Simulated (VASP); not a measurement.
# ScF3 (Pm-3m) in VASP: notebook

The runs below take ScF3 through relaxation of cell and atoms, with PBEsol.

All numbers are computed with VASP 6.6.1; they aren't measurements. Logs are shortened: lines on timing, memory, paths and dates and some standing lists are left out, and cuts for length are marked.

## Step 1: Starting point

Symmetry: Pm-3m, No. 221, cubic system. The conventional cell has a = 4.012 Å, b = 4.012 Å, c = 4.012 Å, α = 90.00°, β = 90.00°, γ = 90.00°. Around Sc (site symmetry m-3m) lie 6 F at 2.01 Å. F (site symmetry 4/mmm) has 2 Sc at 2.01 Å as nearest neighbours.

## Step 2: Relaxation of cell and atoms, PBEsol

File INCAR:

```
SYSTEM = ScF3
  PREC = Accurate
  ENCUT = 600
  EDIFF = 1E-6
  ISMEAR = 0
  SIGMA = 0.03
  LREAL = .FALSE.
  LASPH = .TRUE.
  NELM = 80
  ALGO = Normal
  ISIF = 3
  LWAVE = .FALSE.
  LCHARG = .FALSE.
  GGA = PS
  IBRION = 2
  NSW = 90
  EDIFFG = -0.01
```

File KPOINTS:

```
Automatic mesh
0
G
  8 8 8
  0 0 0
```

File POSCAR:

```
ScF3
1.0
    4.0124500000      0.0000000000      0.0000000000
    0.0000000000      4.0124500000      0.0000000000
    0.0000000000      0.0000000000      4.0124500000
Sc F
1 3
Direct
    0.0000000000      0.0000000000      0.0000000000
    0.5000000000      0.0000000000      0.0000000000
    0.0000000000      0.5000000000      0.0000000000
    0.0000000000      0.0000000000      0.5000000000
```

Potentials or basis: VASP PAW PBE potentials, release 64 (Sc_sv, F).

Run with:

```bash
$ cat potpaw_PBE.64/Sc_sv/POTCAR potpaw_PBE.64/F/POTCAR > POTCAR
$ mpirun -np 1 vasp_std > vasp.out
```

OUTCAR:

```text
SYSTEM = ScF3
   PREC = Accurate
   ENCUT = 600
   EDIFF = 1E-6
   ISMEAR = 0
   LREAL = .FALSE.
   LASPH = .TRUE.
   NELM = 80
   ISIF = 3
   GGA = PS
   IBRION = 2
   NSW = 90
   EDIFFG = -0.01

 ion  position               nearest neighbor table
   1  0.000  0.000  0.000-   2 2.01   3 2.01   4 2.01   4 2.01   3 2.01   2 2.01
   2  0.500  0.000  0.000-   1 2.01   1 2.01
   3  0.000  0.500  0.000-   1 2.01   1 2.01
   4  0.000  0.000  0.500-   1 2.01   1 2.01

  LATTYP: Found a simple cubic cell.
 ALAT       =     4.0124500000

  Lattice vectors:

 A1 = (   4.0124500000,   0.0000000000,   0.0000000000)
 A2 = (   0.0000000000,   4.0124500000,   0.0000000000)
 A3 = (   0.0000000000,   0.0000000000,   4.0124500000)

Analysis of symmetry for initial positions (statically):
=====================================================================
 Subroutine PRICEL returns:
 Original cell was already a primitive cell.

 Routine SETGRP: Setting up the symmetry group for a
 simple cubic supercell.

 Subroutine GETGRP returns: Found 48 space group operations
 (whereof 48 operations were pure point group operations)
 out of a pool of 48 trial point group operations.

The static configuration has the point symmetry O_h .

Analysis of symmetry for dynamics (positions and initial velocities):
=====================================================================
 Subroutine PRICEL returns:
 Original cell was already a primitive cell.

 Routine SETGRP: Setting up the symmetry group for a
 simple cubic supercell.

 Subroutine GETGRP returns: Found 48 space group operations
 (whereof 48 operations were pure point group operations)
 out of a pool of 48 trial point group operations.

The dynamic configuration has the point symmetry O_h .

 Subroutine INISYM returns: Found 48 space group operations
 (whereof 48 operations are pure point group operations),
 and found     1 'primitive' translations

----------------------------------------------------------------------------------------

                                     Primitive cell

  volume of cell :      64.5995

  direct lattice vectors                    reciprocal lattice vectors
     4.012450000  0.000000000  0.000000000     0.249224289  0.000000000  0.000000000
     0.000000000  4.012450000  0.000000000     0.000000000  0.249224289  0.000000000
     0.000000000  0.000000000  4.012450000     0.000000000  0.000000000  0.249224289

  length of vectors
     4.012450000  4.012450000  4.012450000     0.249224289  0.249224289  0.249224289

  position of ions in fractional coordinates (direct lattice)
     0.000000000  0.000000000  0.000000000
     0.500000000  0.000000000  0.000000000
     0.000000000  0.500000000  0.000000000
     0.000000000  0.000000000  0.500000000

  ion indices of the primitive-cell ions
   primitive index   ion index
                 1           1
                 2           2
                 3           3
                 4           4

----------------------------------------------------------------------------------------

 KPOINTS: Automatic mesh

Automatic generation of k-mesh.
 Grid dimensions read from file:
 generate k-points for:    8    8    8

 Generating k-lattice:

  Cartesian coordinates                     Fractional coordinates (reciprocal lattice)
     0.031153036  0.000000000  0.000000000     0.125000000  0.000000000  0.000000000
     0.000000000  0.031153036  0.000000000     0.000000000  0.125000000  0.000000000
     0.000000000  0.000000000  0.031153036     0.000000000  0.000000000  0.125000000

  Length of vectors
     0.031153036  0.031153036  0.031153036

  Shift w.r.t. Gamma in fractional coordinates (k-lattice)
     0.000000000  0.000000000  0.000000000

 Subroutine IBZKPT returns following result:
 ===========================================

 Found     35 irreducible k-points:

 Following reciprocal coordinates:
            Coordinates               Weight
  0.000000  0.000000  0.000000      1.000000
  0.125000  0.000000  0.000000      6.000000
  0.250000  0.000000  0.000000      6.000000
  0.375000  0.000000  0.000000      6.000000
  0.500000  0.000000  0.000000      3.000000
  0.125000  0.125000  0.000000     12.000000
[... 16 lines left out ...]
  0.375000  0.375000  0.125000     24.000000
  0.500000  0.375000  0.125000     24.000000
 [... further k-points ...]
   k-points           NKPTS =     35   k-points in BZ     NKDIM =     35   number of bands    NBANDS=     20
   number of dos      NEDOS =    301   number of ions     NIONS =      4
   total plane-waves  NPLWV =  32768
   dimension x,y,z NGX =    32 NGY =   32 NGZ =   32
   dimension x,y,z NGXF=    64 NGYF=   64 NGZF=   64
   ions per type =               1   3
   NGX,Y,Z   is equivalent  to a cutoff of  13.26, 13.26, 13.26 a.u.
   NGXF,Y,Z  is equivalent  to a cutoff of  26.52, 26.52, 26.52 a.u.
 SYSTEM =  ScF3
   PREC   = accura    normal or accurate (medium, high low for compatibility)
   ISTART =      0    job   : 0-new  1-cont  2-samecut
   ICHARG =      2    charge: 1-file 2-atom 10-const
   ISPIN  =      1    spin polarized calculation?
   LNONCOLLINEAR =      F non collinear calculations
   LSORBIT =      F    spin-orbit coupling
   LASPH  =      T    aspherical Exc in radial PAW
   ENCUT  =  600.0 eV  44.10 Ry    6.64 a.u.   8.01  8.01  8.01*2*pi/ulx,y,z
   NELM   =     80;   NELMIN=  2; NELMDL= -5     # of ELM steps
   EDIFF  = 0.1E-05   stopping-criterion for ELM
   LREAL  =      F    real-space projection
   EDIFFG = -.1E-01   stopping-criterion for IOM
   NSW    =     90    number of steps for IOM
   IBRION =      2    ionic relax: 0-MD 1-quasi-New 2-CG
   NFREE  =      1    steps in history (QN), initial steepest desc. (CG)
   ISIF   =      3    stress and relaxation
   ISYM   =      2    0-nonsym 1-usesym 2-fastsym
   POTIM  = 0.5000    time-step for ionic-motion
   TEBEG  =    0.0;   TEEND  =   0.0 temperature during run
   PSTRESS=    0.0 pullay stress
   NELECT =      32.0000    total number of electrons
   NUPDOWN=      -1.0000    fix difference up-down
   EMIN   =  10.00;   EMAX   =-10.00  energy-range for DOS
   EFERMI =   0.00;   METHOD = LEGACY
   ISMEAR =     0;   SIGMA  =   0.03  broadening in eV -4-tet -1-fermi 0-gaus
   EFERMI_NEDOS =   21; number of points for ismear=-14 and -15
   IALGO  =     38    algorithm
   IMIX   =      4    mixing-type and parameters
     AMIX     =   0.40;   BMIX     =  1.00
     AMIX_MAG =   1.60;   BMIX_MAG =  1.00
  volume/ion in A,a.u.               =      16.15       108.98
  Fermi-wavevector in a.u.,A,eV,Ry     =   1.295334  2.447827 22.829091  1.677891
  Thomas-Fermi vector in A             =   2.426861
   LORBIT       =      0    0 simple, 1 ext, 2 COOP (PROOUT), +10 PAW based schemes
   GGA     = PS    functional components
   LHFCALC =     F    Hartree Fock is set to
   AEXX    =    0.0000 exact exchange contribution
   IVDW    =     0    specifies the selected vdW correction
   LEPSILON=     F    determine dielectric tensor
   LRPA    =     F    only Hartree local field effects (RPA)
 conjugate gradient relaxation of ions
 non-spin polarized calculation
 Gauss-broadening in eV      SIGMA  =   0.03
  energy-cutoff  :      600.00
  volume of cell :       64.60
 maximum number of plane-waves:      2192
   NGX = 17   NGY = 17   NGZ = 17

--------------------------------------- Ionic step        1  -------------------------------------------

 number of electron      32.0000035 magnetization

 Free energy of the ion-electron system (eV)
  ---------------------------------------------------
  ext. energy  EPLUGINS =         0.00000000
  ---------------------------------------------------
  free energy    TOTEN  =       -28.30842003 eV

  energy without entropy =      -28.30842003  energy(sigma->0) =      -28.30842003

------------------------ aborting loop because EDIFF is reached ----------------------------------------

  FORCE on cell =-STRESS in cart. coord.  units (eV):
  Direction    XX          YY          ZZ          XY          YZ          ZX
  --------------------------------------------------------------------------------------
  -------------------------------------------------------------------------------------
  Total        0.3988054      0.3988054      0.3988054      0.0000000      0.0000000      0.0000000
  in kB        9.8910577      9.8910577      9.8910577      0.0000000      0.0000000      0.0000000
  external PRESSURE =       9.8910577 kB  Pullay stress =       0.0000000 kB
[... 61 lines left out ...]
  energy  without entropy=      -28.3099797727  energy(sigma->0) =      -28.30997977

--------------------------------------- Ionic step        3  -------------------------------------------

 number of electron      32.0000043 magnetization

 Free energy of the ion-electron system (eV)
  ---------------------------------------------------
  ext. energy  EPLUGINS =         0.00000000
  ---------------------------------------------------
  free energy    TOTEN  =       -28.31036791 eV

  energy without entropy =      -28.31036791  energy(sigma->0) =      -28.31036791

 E-fermi :  -3.3464     XC(G=0):  -8.2722

 val. band max:       -3.6205817235   @ k =   0.5000   0.5000   0.5000
 cond. band min:       2.5991125444   @ k =   0.0000   0.0000   0.0000
 fundamental gap:      6.2196942680
 Fermi energy:        -3.3463967987

 k-point     1 :       0.0000    0.0000    0.0000
  band No.  band energies     occupation
      1     -49.3945      2.00000
      2     -28.1622      2.00000
      3     -28.1622      2.00000
      4     -28.1622      2.00000
      5     -23.5525      2.00000
      6     -23.2829      2.00000
[... 12 lines left out ...]
     19       2.5991      0.00000
[... 513 lines left out ...]
      4     -28.2225      2.00000
      5     -23.2344      2.00000
      6     -22.6262      2.00000
[... 12 lines left out ...]
     19       4.0497      0.00000
     20       5.2183      0.00000

 [... further k-points ...]

------------------------ aborting loop because EDIFF is reached ----------------------------------------

  FORCE on cell =-STRESS in cart. coord.  units (eV):
  Direction    XX          YY          ZZ          XY          YZ          ZX
  --------------------------------------------------------------------------------------
  -------------------------------------------------------------------------------------
  Total        0.0124554      0.0124554      0.0124554     -0.0000000      0.0000000     -0.0000000
  in kB        0.3058731      0.3058731      0.3058731     -0.0000000      0.0000000     -0.0000000
  external PRESSURE =       0.3058731 kB  Pullay stress =       0.0000000 kB
[... 19 lines left out ...]
  FREE ENERGIE OF THE ION-ELECTRON SYSTEM (eV)
  ---------------------------------------------------
  free  energy   TOTEN  =       -28.3103679051 eV

  energy  without entropy=      -28.3103679051  energy(sigma->0) =      -28.31036791

 reached required accuracy - stopping structural energy minimisation
```

Run time: 69 s. Hardware: 1 thread of Intel Xeon Platinum 8488C (Sapphire Rapids), shared host; peak memory 0.21 GiB.

Results:

```
Free energy                            : -28.3104 eV
Relaxed volume                         : 16.31 Å³/atom
Relaxed cell                           : a = 4.026 Å, b = 4.026 Å, c = 4.026 Å, α = 90.00°, β = 90.00°, γ = 90.00°
Space group after relaxing (to 0.05 Å) : Pm-3m (No. 221)
Energy gained by relaxing              : 0.5 meV/atom
Ionic steps                            : 3
Pressure after relaxing                : 0.0 GPa
Band gap on the k mesh                 : 6.22 eV, indirect (least direct gap 6.74 eV)
```

The path:
```
step  energy change (eV)  largest force (eV/Å)  pressure (GPa)  volume (Å³)
   1              0.0000                0.0000            0.99        64.60
   2             -0.0016                0.0000           -0.41        65.54
   3             -0.0019                0.0000            0.03        65.24
```

Final structure:
```xyz
4
Lattice="4.0257 0.0000 0.0000 0.0000 4.0257 0.0000 0.0000 0.0000 4.0257" Properties=species:S:1:pos:R:3 pbc="T T T"
Sc    0.0000    0.0000    0.0000
F     2.0129    0.0000    0.0000
F     0.0000    2.0129    0.0000
F     0.0000    0.0000    2.0129
```

Caveat: the PAW data sets were made with another functional, which shifts forces and pressure a little.

(Part 1 of 2 ends here.)
